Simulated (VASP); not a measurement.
# MnRh (Pm-3m) in VASP: notebook

Runs on MnRh. Level: PBEsol. Tasks: single point.

All numbers are computed with VASP 6.6.1; they aren't measurements. Logs are shortened: lines on timing, memory, paths and dates and some standing lists are left out, and cuts for length are marked.

## (1) The cell of the first run

It takes space group Pm-3m (No. 221, cubic). Conventional cell: a = 3.048 Å, b = 3.048 Å, c = 3.048 Å, α = 90.00°, β = 90.00°, γ = 90.00°. Mn (site symmetry m-3m) has 8 Rh at 2.64 Å and 6 Mn at 3.05 Å within 3.5 Å. Rh (site symmetry m-3m) has 8 Mn at 2.64 Å and 6 Rh at 3.05 Å within 3.5 Å.

## (2) Single point, PBEsol (14.17 Å³/atom)

Input file INCAR:

```
ALGO     = Fast           # electronic algorithm
EDIFF    = 1E-6           # SCF threshold, eV
ENCUT    = 520            # plane-wave cutoff, eV
GGA      = PS             # functional
ISIF     = 2              # what is computed and relaxed
ISMEAR   = 0              # smearing method
LASPH    = True           # aspherical terms in the spheres
LCHARG   = False          # write CHGCAR
LREAL    = False          # projectors in reciprocal space
LWAVE    = False          # write WAVECAR
NBANDS   = 21             # bands
NELM     = 80             # most SCF steps
PREC     = Accurate       # precision mode
SIGMA    = 0.15           # smearing width, eV
```

Input file KPOINTS:

```
k-points
0
Gamma
  16 16 16
```

Input file POSCAR:

```
MnRh
1.0
    3.0484718673      0.0000000000      0.0000000000
    0.0000000000      3.0484718673      0.0000000000
    0.0000000000      0.0000000000      3.0484718673
Mn Rh
1 1
Direct
    0.0000000000      0.0000000000      0.0000000000
    0.5000000000      0.5000000000      0.5000000000
```

Potentials or basis: VASP PAW PBE potentials, release 64 (Mn_pv, Rh_pv).

Command:

```bash
> cat potpaw_PBE.64/Mn_pv/POTCAR potpaw_PBE.64/Rh_pv/POTCAR > POTCAR
> mpirun -np 1 vasp_std > vasp.out
```

OUTCAR:

```text
EDIFF = 1E-6
   ENCUT = 520
   GGA = PS
   ISIF = 2
   ISMEAR = 0
   LASPH = True
   LREAL = False
   NELM = 80
   PREC = Accurate

 ion  position               nearest neighbor table
   1  0.000  0.000  0.000-   2 2.64   2 2.64   2 2.64   2 2.64   2 2.64   2 2.64   2 2.64   2 2.64

   2  0.500  0.500  0.500-   1 2.64   1 2.64   1 2.64   1 2.64   1 2.64   1 2.64   1 2.64   1 2.64

  LATTYP: Found a simple cubic cell.
 ALAT       =     3.0484718673

  Lattice vectors:

 A1 = (   3.0484718673,   0.0000000000,   0.0000000000)
 A2 = (   0.0000000000,   3.0484718673,   0.0000000000)
 A3 = (   0.0000000000,   0.0000000000,   3.0484718673)

Analysis of symmetry for initial positions (statically):
=====================================================================
 Subroutine PRICEL returns:
 Original cell was already a primitive cell.

 Routine SETGRP: Setting up the symmetry group for a
 simple cubic supercell.

 Subroutine GETGRP returns: Found 48 space group operations
 (whereof 48 operations were pure point group operations)
 out of a pool of 48 trial point group operations.

The static configuration has the point symmetry O_h .

Analysis of symmetry for dynamics (positions and initial velocities):
=====================================================================
 Subroutine PRICEL returns:
 Original cell was already a primitive cell.

 Routine SETGRP: Setting up the symmetry group for a
 simple cubic supercell.

 Subroutine GETGRP returns: Found 48 space group operations
 (whereof 48 operations were pure point group operations)
 out of a pool of 48 trial point group operations.

The dynamic configuration has the point symmetry O_h .

 Subroutine INISYM returns: Found 48 space group operations
 (whereof 48 operations are pure point group operations),
 and found     1 'primitive' translations

----------------------------------------------------------------------------------------

                                     Primitive cell

  volume of cell :      28.3300

  direct lattice vectors                    reciprocal lattice vectors
     3.048471867  0.000000000  0.000000000     0.328033206  0.000000000  0.000000000
     0.000000000  3.048471867  0.000000000     0.000000000  0.328033206  0.000000000
     0.000000000  0.000000000  3.048471867     0.000000000  0.000000000  0.328033206

  length of vectors
     3.048471867  3.048471867  3.048471867     0.328033206  0.328033206  0.328033206

  position of ions in fractional coordinates (direct lattice)
[... 73 lines left out ...]
   ISPIN  =      1    spin polarized calculation?
   LNONCOLLINEAR =      F non collinear calculations
   LSORBIT =      F    spin-orbit coupling
   LASPH  =      T    aspherical Exc in radial PAW
   ENCUT  =  520.0 eV  38.22 Ry    6.18 a.u.   5.67  5.67  5.67*2*pi/ulx,y,z
   NELM   =     80;   NELMIN=  2; NELMDL= -5     # of ELM steps
   EDIFF  = 0.1E-05   stopping-criterion for ELM
   LREAL  =      F    real-space projection
   EDIFFG = 0.1E-04   stopping-criterion for IOM
   NSW    =      0    number of steps for IOM
   IBRION =     -1    ionic relax: 0-MD 1-quasi-New 2-CG
   NFREE  =      0    steps in history (QN), initial steepest desc. (CG)
   ISIF   =      2    stress and relaxation
   ISYM   =      2    0-nonsym 1-usesym 2-fastsym
   POTIM  = 0.5000    time-step for ionic-motion
   TEBEG  =    0.0;   TEEND  =   0.0 temperature during run
   PSTRESS=    0.0 pullay stress
   NELECT =      28.0000    total number of electrons
   NUPDOWN=      -1.0000    fix difference up-down
   EMIN   =  10.00;   EMAX   =-10.00  energy-range for DOS
   EFERMI =   0.00;   METHOD = LEGACY
   ISMEAR =     0;   SIGMA  =   0.15  broadening in eV -4-tet -1-fermi 0-gaus
   EFERMI_NEDOS =   21; number of points for ismear=-14 and -15
   IALGO  =     68    algorithm
   IMIX   =      4    mixing-type and parameters
     AMIX     =   0.40;   BMIX     =  1.00
     AMIX_MAG =   1.60;   BMIX_MAG =  1.00
  volume/ion in A,a.u.               =      14.17        95.59
  Fermi-wavevector in a.u.,A,eV,Ry     =   1.630717  3.081609 36.181137  2.659239
  Thomas-Fermi vector in A             =   2.722972
   LORBIT       =      0    0 simple, 1 ext, 2 COOP (PROOUT), +10 PAW based schemes
   GGA     = PS    functional components
   LHFCALC =     F    Hartree Fock is set to
   AEXX    =    0.0000 exact exchange contribution
   IVDW    =     0    specifies the selected vdW correction
   LEPSILON=     F    determine dielectric tensor
   LRPA    =     F    only Hartree local field effects (RPA)
 non-spin polarized calculation
 RMM-DIIS sequential band-by-band and
 Gauss-broadening in eV      SIGMA  =   0.15
  energy-cutoff  :      520.00
  volume of cell :       28.33
 maximum number of plane-waves:       777
 NGX is ok and might be reduce to    24
   NGX = 11   NGY = 11   NGZ = 11

 number of electron      28.0000019 magnetization

 Free energy of the ion-electron system (eV)
  ---------------------------------------------------
  ext. energy  EPLUGINS =         0.00000000
  ---------------------------------------------------
  free energy    TOTEN  =       -16.71750693 eV

  energy without entropy =      -16.63860100  energy(sigma->0) =      -16.67805397

 E-fermi :   9.1683     XC(G=0): -13.3030

 val. band max:        9.1664813670   @ k =   0.0000   0.0000   0.0000
 cond. band min:       9.1698434962   @ k =   0.0625   0.0625   0.0000
 fundamental gap:      0.0033621292
 Fermi energy:         9.1683459970

 k-point     1 :       0.0000    0.0000    0.0000
  band No.  band energies     occupation
      1     -38.7212      2.00000
      2     -38.7212      2.00000
      3     -38.7212      2.00000
      4     -37.1944      2.00000
      5     -37.1944      2.00000
      6     -37.1944      2.00000
[... 565 lines left out ...]
     20      22.5140      0.00000
     21      24.7876      0.00000

 [... further k-points ...]
[... 5 lines left out ...]
  --------------------------------------------------------------------------------------
  -------------------------------------------------------------------------------------
  Total       -4.9362857     -4.9362857     -4.9362857      0.0000000      0.0000000     -0.0000000
  in kB     -279.1671382   -279.1671382   -279.1671382      0.0000000      0.0000000     -0.0000000
  external PRESSURE =    -279.1671382 kB  Pullay stress =       0.0000000 kB

 VOLUME and BASIS-vectors are now :
 -----------------------------------------------------------------------------
  energy-cutoff  :      520.00
  volume of cell :       28.33
      direct lattice vectors                 reciprocal lattice vectors
     3.048471867  0.000000000  0.000000000     0.328033206  0.000000000  0.000000000
     0.000000000  3.048471867  0.000000000     0.000000000  0.328033206  0.000000000
     0.000000000  0.000000000  3.048471867     0.000000000  0.000000000  0.328033206

 POSITION                                       TOTAL-FORCE (eV/Angst)
 -----------------------------------------------------------------------------------
      0.00000      0.00000      0.00000         0.000000      0.000000      0.000000
      1.52424      1.52424      1.52424         0.000000      0.000000      0.000000
 -----------------------------------------------------------------------------------
    total drift:                                0.000000      0.000000     -0.000000

  FREE ENERGIE OF THE ION-ELECTRON SYSTEM (eV)
  ---------------------------------------------------
  free  energy   TOTEN  =       -16.7175069323 eV

  energy  without entropy=      -16.6386010001  energy(sigma->0) =      -16.67805397
```

stdout:

```text
POSCAR found type information on POSCAR MnRh
 POSCAR found :  2 types and       2 ions
 scaLAPACK will be used
 -----------------------------------------------------------------------------
|                                                                             |
|                                                                             |
|     You enforced a specific xc type in the INCAR file but a different       |
|     I HOPE YOU KNOW WHAT YOU ARE DOING!                                     |
|                                                                             |
 -----------------------------------------------------------------------------

 LDA part: xc-table for (Slater+PW92), standard interpolation
 POSCAR, INCAR and KPOINTS ok, starting setup
 FFT: planning ... GRIDC
 FFT: planning ... GRID_SOFT
 FFT: planning ... GRID
 WAVECAR not read
 entering main loop
```

Wall time 1.8 min (1 thread of Intel Xeon 8259CL, shared host); peak memory 0.21 GiB.

What came out:

```
Free energy            : -16.7175 eV
Pressure               : -27.9 GPa
Band gap on the k mesh : zero (bands 14 and 15 overlap by 1.18 eV)
```

Caveat: the cell stands under tension; the PAW data sets were made with another functional, which shifts forces and pressure a little; the run has no spin polarisation. Spin polarisation is off, so any magnetic state and its effect on volume and gap are missing.

## (3) Single point, PBEsol (15.00 Å³/atom)

This run uses another cell than the first one, of 15.00 Å³/atom.

Input file INCAR:

```
SYSTEM = MnRh
ALGO = Fast
EDIFF = 1E-7
ENCUT = 520
GGA = PS
ISIF = 2
ISMEAR = 0
LASPH = .True.
LCHARG = .False.
LREAL = .False.
LWAVE = .False.
NBANDS = 21
NELM = 60
PREC = Accurate
SIGMA = 0.15
```

Input file KPOINTS:

```
k-points
0
Gamma
  16 16 16
  0 0 0
```

Input file POSCAR:

```
MnRh
1.0
    3.1070944006      0.0000000000      0.0000000000
    0.0000000000      3.1070944006      0.0000000000
    0.0000000000      0.0000000000      3.1070944006
Mn Rh
1 1
Direct
    0.0000000000      0.0000000000      0.0000000000
    0.5000000000      0.5000000000      0.5000000000
```

Potentials or basis: VASP PAW PBE potentials, release 64 (Mn_pv, Rh_pv).

Command:

```bash
> cat potpaw_PBE.64/Mn_pv/POTCAR potpaw_PBE.64/Rh_pv/POTCAR > POTCAR
> mpirun -np 1 vasp_std > vasp.out
```

Wall time 2 min (1 thread of Intel Xeon 8259CL, shared host); peak memory 0.22 GiB.

The run converged. Its results:

```yaml
Free_energy: -16.3932 eV
Pressure: -34.1 GPa
Band_gap_on_the_k_mesh: zero (bands 14 and 15 overlap by 1.07 eV)
```

Levels at points of the mesh, in eV from the Fermi level:
```csv
k point,band 11,band 12,band 13,band 14,band 15,band 16,band 17,band 18
"(0.00, 0.00, 0.00)",-1.89,-1.89,0.00,0.00,0.97,0.97,0.97,8.52
"(0.50, 0.00, 0.00)",-2.03,-1.46,-1.00,-0.66,-0.66,-0.05,1.00,1.06
"(0.50, 0.50, 0.00)",-0.22,-0.20,0.07,0.42,0.80,0.80,1.27,1.27
"(0.50, 0.50, 0.50)",-1.79,-1.79,-0.16,-0.16,0.45,0.45,7.97,8.03
```

Caveat: the cell stands under tension; the PAW data sets were made with another functional, which shifts forces and pressure a little; the run has no spin polarisation. Spin polarisation is off, so any magnetic state and its effect on volume and gap are missing.

(Continued in part 2 of 2.)
